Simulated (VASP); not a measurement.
## The (0 0 1) face of CuRhO2: relaxation and electronic structure

How does the (0 0 1) face of CuRhO2 behave as a surface? The start is a cell from a database of measured crystal structures.

Main program and level: VASP 6.6.1; PBEsol, no spin polarisation; plane waves and PAW (Rh, Cu, O), in the first sound run; inputs show where later runs differ.

Most raw output is cut from this account.

The database entry behind the starting cell differs from later determinations by our own check (c about 0.4 % long), so it need not match the best structure at ambient conditions.

### Step 1. Starting point

The structure is trigonal, space group R-3m (No. 166). The conventional cell has a = 3.075 Å, b = 3.075 Å, c = 17.165 Å, α = 90.00°, β = 90.00°, γ = 120.00°. Nearest to Rh lie 6 O at 2.02 Å. Nearest to Cu lie 2 O at 1.91 Å. Nearest to O lie 1 Cu at 1.91 Å and 3 Rh at 2.02 Å. Farther neighbours and most contacts between anions are not listed.

Coordinates:

```cif
data_structure
_symmetry_space_group_name_H-M 'P 1'
_symmetry_Int_Tables_number 1
_cell_length_a 5.9908
_cell_length_b 5.9908
_cell_length_c 5.9908
_cell_angle_alpha 29.742
_cell_angle_beta 29.742
_cell_angle_gamma 29.742
_cell_volume 46.85
loop_
_atom_site_label
_atom_site_type_symbol
_atom_site_fract_x
_atom_site_fract_y
_atom_site_fract_z
_atom_site_occupancy
Rh1 Rh 0.50000 0.50000 0.50000 1
Cu2 Cu 0.00000 0.00000 0.00000 1
O3 O 0.88900 0.88900 0.88900 1
O4 O 0.11100 0.11100 0.11100 1
```

### Step 2. The bulk reference

The surface energy counts from the bulk crystal, run with the slab's cutoff and functional on a dense mesh.

INCAR reads:

```
SYSTEM = CuRhO2
PREC = Normal
ENCUT = 400
EDIFF = 1E-05
NELM = 120
ISMEAR = 0
SIGMA = 0.05
LREAL = .FALSE.
ALGO = Fast
GGA = PS
NBANDS = 22
LORBIT = 11
LWAVE = .FALSE.
LCHARG = .FALSE.
KPAR = 2
```

POSCAR reads:

```
CuRhO2
1.0
    1.5375000000      0.8876760389      5.7216666667
   -1.5375000000      0.8876760389      5.7216666667
    0.0000000000     -1.7753520778      5.7216666667
Rh Cu O
1 1 2
Direct
    0.5000000000      0.5000000000      0.5000000000
    0.0000000000      0.0000000000      0.0000000000
    0.8890000000      0.8890000000      0.8890000000
    0.1110000000      0.1110000000      0.1110000000
```

KPOINTS reads:

```
Automatic mesh
0
Gamma
15 15 15
0 0 0
```

PAW data sets: Rh, Cu and O (PBE family, release 64).

On the command line:

```sh
> mpirun -np 2 vasp_std
```

It took 6 min on 2 MPI ranks of AMD EPYC 7R43, shared host; peak memory 0.67 GiB; 12 min of CPU time.

This run has no spin polarisation, so a moment on Rh and Cu, if there is one, isn't seen. The gap is read on the k-mesh alone, so it is an upper bound where the band edges lie off the mesh. LASPH is off, so gradient terms of the non-spherical density inside the spheres are left out; for open d or f shells this can shift gaps and moments. The PAW data sets were made with PBE, which is usual practice but a small mismatch for other functionals.

This step gave:

| Property | Result |
| --- | --- |
| electronic cycles | 16 |
| electrons | 32 |
| free energy (TOTEN) | -25.42 eV |
| Fermi energy | 6.251 eV |
| labelled metallic, from the levels on this mesh | no |
| gap on the k-mesh | 0.6216 eV |
| least direct gap on the k-mesh | 1.002 eV |

Force by atom:

```csv
atom,x (eV/Å),y (eV/Å),z (eV/Å),size
Rh1,0.00,0.00,0.00,0.00
Cu2,0.00,0.00,0.00,0.00
O3,0.00,0.00,1.27,1.27
O4,0.00,0.00,-1.27,1.27
```

The bulk cell was not relaxed and keeps forces of up to 1.27 eV/Å. A relaxed slab gains this strain too, so surface energies counted from it come out too low.

Energy at zero smearing: -25.41675 eV.

### Step 3. Relaxing the slab

This step: PBEsol, no spin polarisation; plane waves and PAW (O, Rh, Cu) (VASP 6.6.1).

System of this step: CuRhO2. The cell holds 8 atoms: 4 O, 2 Rh and 2 Cu. Its edges and angles: a = 3.075 Å, b = 3.075 Å, c = 24.538 Å, α = 90.0°, β = 90.0°, γ = 120.0°. It derives from CuRhO2. The (0 0 1) slab of CuRhO2, cut from the database cell. Vacuum lies along c.

The free atoms relax, while those held by selective dynamics keep their cut positions.

Edit INCAR of step 2 so:

```diff
@@ -10,3 +10,3 @@
 GGA = PS
-NBANDS = 22
+NBANDS = 40
 LORBIT = 11
@@ -15 +15,10 @@
 KPAR = 2
+IBRION = 2
+NSW = 40
+ISIF = 2
+EDIFFG = -0.03
+POTIM = 0.4
+MAXMIX = 40
+IDIPOL = 3
+LDIPOL = .TRUE.
+DIPOL = 0.5 0.5 0.49
```

POSCAR reads:

```
CuRhO2
1.0
    3.0750008155      0.0000000000      0.0000000000
   -1.5375004078      2.6630288230      0.0000000000
    0.0000000000      0.0000000000     24.5380238900
O Rh Cu
4 2 2
Selective dynamics
Direct
    0.0000000000      0.0000000000      0.3056480800  F F F
    0.6666666700      0.3333333300      0.3835287600  F F F
    0.6666666700      0.3333333300      0.5388237500  T T T
    0.3333333300      0.6666666700      0.6167044200  T T T
    0.3333333300      0.6666666700      0.3445884200  F F F
    0.0000000000      0.0000000000      0.5777640800  T T T
    0.6666666700      0.3333333300      0.4611762500  F F F
    0.3333333300      0.6666666700      0.6943519200  T T T
```

KPOINTS reads:

```
Automatic mesh
0
Gamma
10 10 1
0 0 0
```

The projector-augmented-wave data sets are O, Rh and Cu (PBE family, release 64).

On the command line:

```sh
> mpirun -np 2 vasp_std
```

Wall time 4.9 min (2 MPI ranks); peak memory 0.39 GiB.

The run keeps the 6 symmetry operations of its start, so it cannot find a distortion of lower symmetry.

Step by step:

```csv
step,energy less that of the first step (eV),largest force (eV/Å)
1,0.0000,1.3334
2,-0.0440,0.4381
3,-0.0449,0.5312
4,-0.0512,0.1785
5,-0.0512,0.1856
6,-0.0524,0.0788
7,-0.0526,0.0368
8,-0.0527,0.0410
9,-0.0528,0.0283
```

The atoms that moved most (Å):

```csv
atom,dx,dy,dz,length
O3,0.000,0.000,-0.074,0.074
Rh6,0.000,0.000,-0.019,0.019
O4,0.000,0.000,0.016,0.016
Cu8,0.000,0.000,0.010,0.010
```

The relaxed structure:

```cif
data_structure
_symmetry_space_group_name_H-M 'P 1'
_symmetry_Int_Tables_number 1
_cell_length_a 3.0750
_cell_length_b 3.0750
_cell_length_c 24.5380
_cell_angle_alpha 90.000
_cell_angle_beta 90.000
_cell_angle_gamma 120.000
_cell_volume 200.94
loop_
_atom_site_label
_atom_site_type_symbol
_atom_site_fract_x
_atom_site_fract_y
_atom_site_fract_z
_atom_site_occupancy
O1 O 0.00000 0.00000 0.30565 1
O2 O 0.66667 0.33333 0.38353 1
O3 O 0.66667 0.33333 0.53581 1
O4 O 0.33333 0.66667 0.61734 1
Rh5 Rh 0.33333 0.66667 0.34459 1
Rh6 Rh 0.00000 0.00000 0.57701 1
Cu7 Cu 0.66667 0.33333 0.46118 1
Cu8 Cu 0.33333 0.66667 0.69476 1
```

Numbers from this step:

```yaml
electronic_cycles: 99
electrons: 64
free_energy_toten: -49.15 eV
energy_at_zero_smearing: -49.15 eV
fermi_energy: -0.4167 eV
labelled_metallic_from_the_levels_on_this_mesh: yes
dipole_moment: 0, 0, -0.1001 e·Å
```

The run ended after 9 ionic steps, 0.053 eV below its first step, once the forces on the free atoms met EDIFFG = -0.03.

Only the dipole across the slab is computed (IDIPOL = 3); zeros along the plane are no results.

VASP counts the dipole in electrons times Å, so a positive number points the physical dipole along −c.

### Step 4. Potential and states of the slab

A static run writes the electrostatic potential without exchange and correlation (LVHAR), which is flat in the vacuum and gives the level to count from. The dipole correction cancels the field that unlike faces would set up across the vacuum.

INCAR reads:

```
SYSTEM = CuRhO2
PREC = Normal
ENCUT = 400
EDIFF = 1E-06
NELM = 120
ISMEAR = 0
SIGMA = 0.05
LREAL = .FALSE.
ALGO = Fast
GGA = PS
NBANDS = 52
LORBIT = 11
LWAVE = .TRUE.
LCHARG = .TRUE.
IDIPOL = 3
LDIPOL = .TRUE.
DIPOL = 0.5 0.5 0.49
LVHAR = .TRUE.
LVACPOTAV = .TRUE.
LELF = .TRUE.
NEDOS = 1500
```

POSCAR reads:

```
CuRhO2
1.0
    3.0750008155      0.0000000000      0.0000000000
   -1.5375004078      2.6630288230      0.0000000000
    0.0000000000      0.0000000000     24.5380238900
O Rh Cu
4 2 2
Direct
    0.0000000000      0.0000000000      0.3056480800
    0.6666666700      0.3333333300      0.3835287600
    0.6666666700      0.3333333300      0.5358099505
    0.3333333300      0.6666666700      0.6173415012
    0.3333333300      0.6666666700      0.3445884200
    0.0000000000      0.0000000000      0.5770098693
    0.6666666700      0.3333333300      0.4611762500
    0.3333333300      0.6666666700      0.6947583307
```

KPOINTS is that of step 3.

On the command line:

```sh
> mpirun -np 2 vasp_std
```

Wall time 2.8 min (2 MPI ranks); peak memory 0.3 GiB.

The DOS at the Fermi level is high for the number of transition-metal atoms. It is one value on this mesh and may be a narrow spike; if it stands, a magnetic instability is possible, which a run without spin can't show.

Numbers from this step:

| Property | Result |
| --- | --- |
| electronic cycles | 42 |
| Fermi energy | -0.4331 eV |
| DOS at the Fermi level | 9.091 states/eV/cell |
| dipole moment | 0, 0, -0.1034 e·Å |
| vacuum levels | 4.451, 6.725 eV |
| work functions of the upper and lower face | 4.884, 7.158 eV |

The density of states has structure finer than the step of the table below, so its rows give means over 1 eV, whole bins alone (the curve runs from -12.0 to 7.97 eV). Peaks (eV: height): total -2.2: 15.0, -1.8: 27.4, -1.4: 17.9, -0.8: 15.5; O p -6.9: 4.83, -6.6: 4.93, -6.1: 4.90, -4.9: 5.09; Rh d -1.0: 8.78, -0.8: 9.71, -0.6: 6.11, 2.1: 5.94; Cu d -2.4: 6.42, -2.2: 11.1, -1.8: 22.5, -1.4: 9.37.

Table of density of states by energy, zero at the Fermi level; means over each step; values in states/eV/cell:

```csv
energy (eV),total,O p,Rh d,Cu d
-9,0,0,0,0
-8,1.68,0.687,0.381,0.0831
-7,6.79,2.91,1.97,0.250
-6,5.72,2.69,1.37,0.177
-5,4.30,2.25,0.556,0.301
-4,3.47,1.74,0.611,0.215
-3,4.33,1.17,0.420,1.57
-2,15.9,0.498,1.86,12.3
-1,11.2,1.12,5.82,3.17
0,3.77,0.729,1.78,0.472
1,1.54,0.198,0.575,0.150
2,5.52,1.33,2.75,0.234
3,3.49,0.981,1.21,0.189
4,0.954,0.101,0.0525,0.0649
5,1.17,0.0535,0.0147,0.0568
6,1.58,0.128,0.0302,0.102
7,2.61,0.162,0.0335,0.0999
```

The planar average of the electrostatic potential oscillates, so the rows of the table below give means over windows of 1 Å about each position, cut where the curve ends. Its maxima inside the range that stand out by 2 % of the span (Å: eV): 10.2: 2.55, 12.4: 2.21, 15.9: 2.57. Its minima: 8.5: -16.5, 11.3: -9.06, 14.2: -16.6, 17.1: -8.94.

Zero at the Fermi level. The planar average of the electrostatic potential by height; means over each step:

```csv
height (Å),planar average of the electrostatic potential (eV)
0,7.16
1,7.16
2,7.16
3,7.16
4,7.15
5,7.13
6,6.96
7,1.48
8,-12.8
9,-12.2
10,-0.0522
11,-5.91
12,-2.07
13,-4.74
14,-14.8
15,-8.82
16,0.666
17,-7.24
18,0.995
19,4.54
20,4.85
21,4.88
22,4.88
23,4.88
24,5.41
```

Density of states in the PAW spheres, an atom over height of the layer and energy from the Fermi level.

Values in states/eV, 22 rows by 8 columns, each cell a mean:
```
0.1 0.3 0.0 0.0 0.1 0.3 0.1 0.3
0.5 1.6 0.2 0.1 0.1 0.5 0.2 0.5
0.4 2.3 0.3 0.5 0.1 0.8 0.2 0.4
0.4 3.8 0.3 0.9 0.3 3.2 0.3 1.0
0.3 2.2 0.2 1.2 0.4 3.9 0.3 2.7
0.2 1.0 0.1 3.4 0.2 1.7 0.2 8.2
0.2 0.6 0.3 9.1 0.1 1.7 0.1 7.3
0.1 0.1 0.1 3.9 0.1 1.0 0.0 2.5
0.3 0.1 0.2 1.9 0.0 0.2 0.0 0.7
1.0 0.5 0.5 1.0 0.1 0.1 0.0 0.4
0.8 0.5 0.4 0.5 0.0 0.0 0.0 0.1
1.1 0.8 0.4 0.2 0.1 0.0 0.1 0.0
1.1 0.9 0.4 0.2 0.4 0.2 0.4 0.1
0.5 0.5 0.2 0.4 1.2 0.5 1.3 0.3
0.5 0.6 0.3 0.3 0.8 0.4 0.8 0.1
0.1 0.2 0.3 0.1 0.4 0.4 0.4 0.0
0.3 0.8 1.0 0.2 0.6 0.5 0.5 0.1
0.6 1.6 1.3 0.2 0.6 1.0 1.1 0.2
0.3 1.2 1.1 0.3 0.9 1.4 0.8 0.1
0.2 1.1 1.0 0.3 1.1 1.5 0.9 0.1
0.1 0.4 0.4 0.2 0.6 0.9 0.7 0.1
0.0 0.1 0.1 0.3 0.7 0.8 0.4 0.1
```
Columns: height of the layer (Å) from 7.5 to 17 (not evenly spaced); rows upwards: energy from the Fermi level (eV) from -7.9 to 0.5.

Force by atom:

```csv
atom,x (eV/Å),y (eV/Å),z (eV/Å),size
O1,0.00,0.00,1.03,1.03
O2,0.00,0.00,1.38,1.38
O3,0.00,0.00,0.00,0.00
O4,0.00,0.00,-0.02,0.02
Rh5,0.00,0.00,-1.56,1.56
Rh6,0.00,0.00,-0.03,0.03
Cu7,0.00,0.00,-0.77,0.77
Cu8,0.00,0.00,-0.03,0.03
```

ELF in the ca plane at fractional y = 0.667, with atoms of O and Rh and Cu within 0.2 Å of it. It is the smooth field of the valence electrons, not physical close to the nuclei.

Ten even steps from '0' (0.00) to '9' (0.80), each cell a mean:
```
00000000001235642125641122213553233210012222
00000000013246652125641122213564233210012222
00000000010023332223321122211332222442112222
00000000000001221112210112110111137997211111
00000000000001320002310111100000159789310001
00000000000001320003310111100000159789410001
00000000000001221012110112110001138998211011
00000000002123332222321122211232223553112221
```
Columns run along c (16.0 Å, from fractional 0.10 to 0.75 of the cell), rows up along a (3.1 Å). Atoms in or near the plane, at fractional coordinates: O at (0.62, 0.33), Rh at (0.34, 0.33), Cu at (0.69, 0.33).

Electrostatic potential energy in the ca plane at fractional y = 0.667, with atoms of O and Rh and Cu within 0.2 Å of it. With pseudopotentials it is smooth inside the atoms' cores, unlike the true potential.

Ten even steps from '0' (-51 eV) to '9' (7 eV), each cell a mean:
```
99999999999999999999988888899887889987556899
99999999999999999999988888899877789887556899
99999999999999999999987678899988899988777889
99999999999999999999862015899999999999888668
99999999999999999999830002799999999999985004
99999999999999999999830002799999999999984004
99999999999999999999851014899999999999887448
99999999999999999999986568899988899998777889
```
Columns run along c (16.0 Å, from fractional 0.00 to 0.65 of the cell; values clipped at the 3rd and 97th percentile), rows up along a (3.1 Å). Atoms in or near the plane, at fractional coordinates: O at (0.62, 0.33), Rh at (0.34, 0.33).

Valence density in the ca plane at fractional y = 0.667, with atoms of O and Rh and Cu within 0.2 Å of it. It is the smooth field of the valence electrons, not physical close to the nuclei.

Ten steps, logarithmic in the rise over the least value, from '0' (0 e/Å³) to '9' (13 e/Å³), each cell a mean:
```
00000000000012332223221222212333443210011110
00000000000012332223221233212333443210011110
00000000000001233333211122111223333221122210
00000000000001245553211111100111235553256631
00000000000001356764210011000001247874489952
00000000000001356764210000000001247874489962
00000000000001245653210111100111235653357631
00000000000001233432211122111222333321123211
```
Columns run along c (16.0 Å, from fractional 0.10 to 0.75 of the cell), rows up along a (3.1 Å). Atoms in or near the plane, at fractional coordinates: O at (0.62, 0.33), Rh at (0.34, 0.33), Cu at (0.69, 0.33).

The map of layer states is cut here 0.5 eV above the Fermi level, so it leaves out the states above that.

The vacuum level lies 4.88 eV above the Fermi level at the upper face; the two faces differ by 2.27 eV, the step that the slab's dipole of -0.103 e·Å makes.

VASP counts the dipole in electrons times Å, so a positive number points the physical dipole along −c.

The program found no field-free point at its default tolerance, and its printed vacuum level lies off the flat part of the planar average, by -0.04 eV at the upper face; the levels here are read from the flat part.

On this mesh the fine structure of the density of states is sampling noise, and high empty states may be cut by the number of bands.

### Step 5. Tunnelling image, filled states within 0.5 eV

A partial density over this window, at constant height above the top atom, is the Tersoff-Hamann picture of a tunnelling image.

INCAR reads:

```
SYSTEM = CuRhO2
PREC = Normal
ENCUT = 400
EDIFF = 1E-05
NELM = 120
ISMEAR = 0
SIGMA = 0.05
LREAL = .FALSE.
ALGO = Fast
GGA = PS
NBANDS = 52
LWAVE = .FALSE.
LCHARG = .FALSE.
ISTART = 1
LPARD = .TRUE.
NBMOD = -3
EINT = -0.5 0
LSEPB = .FALSE.
LSEPK = .FALSE.
```

POSCAR is that of step 4.

KPOINTS is that of step 4.

The run starts from files that an earlier step left in the folder.

On the command line:

```sh
> mpirun -np 2 vasp_std
```

Wall time 4.2 s (2 MPI ranks); 6 s of CPU time.

[end of part 1 of 2]

[Lines on the potential files, build, host, timing and source positions are cut from VASP's logs without a mark.]

[Logs are printed without paths, hosts, clocks, repeated set-up lines and the standing remarks that a program may print on its own settings, such as how far it seeks lower states.]

[Hosts, paths, dates, database ids (printed as entryN), source tags and the programs' standing remarks are cut or masked in the printed files.]

[In band tables of VASP the shares of atoms and orbitals are scaled to a sum of 1 inside the atoms' spheres.]

[Runs that stopped without an error message from VASP are left out.]
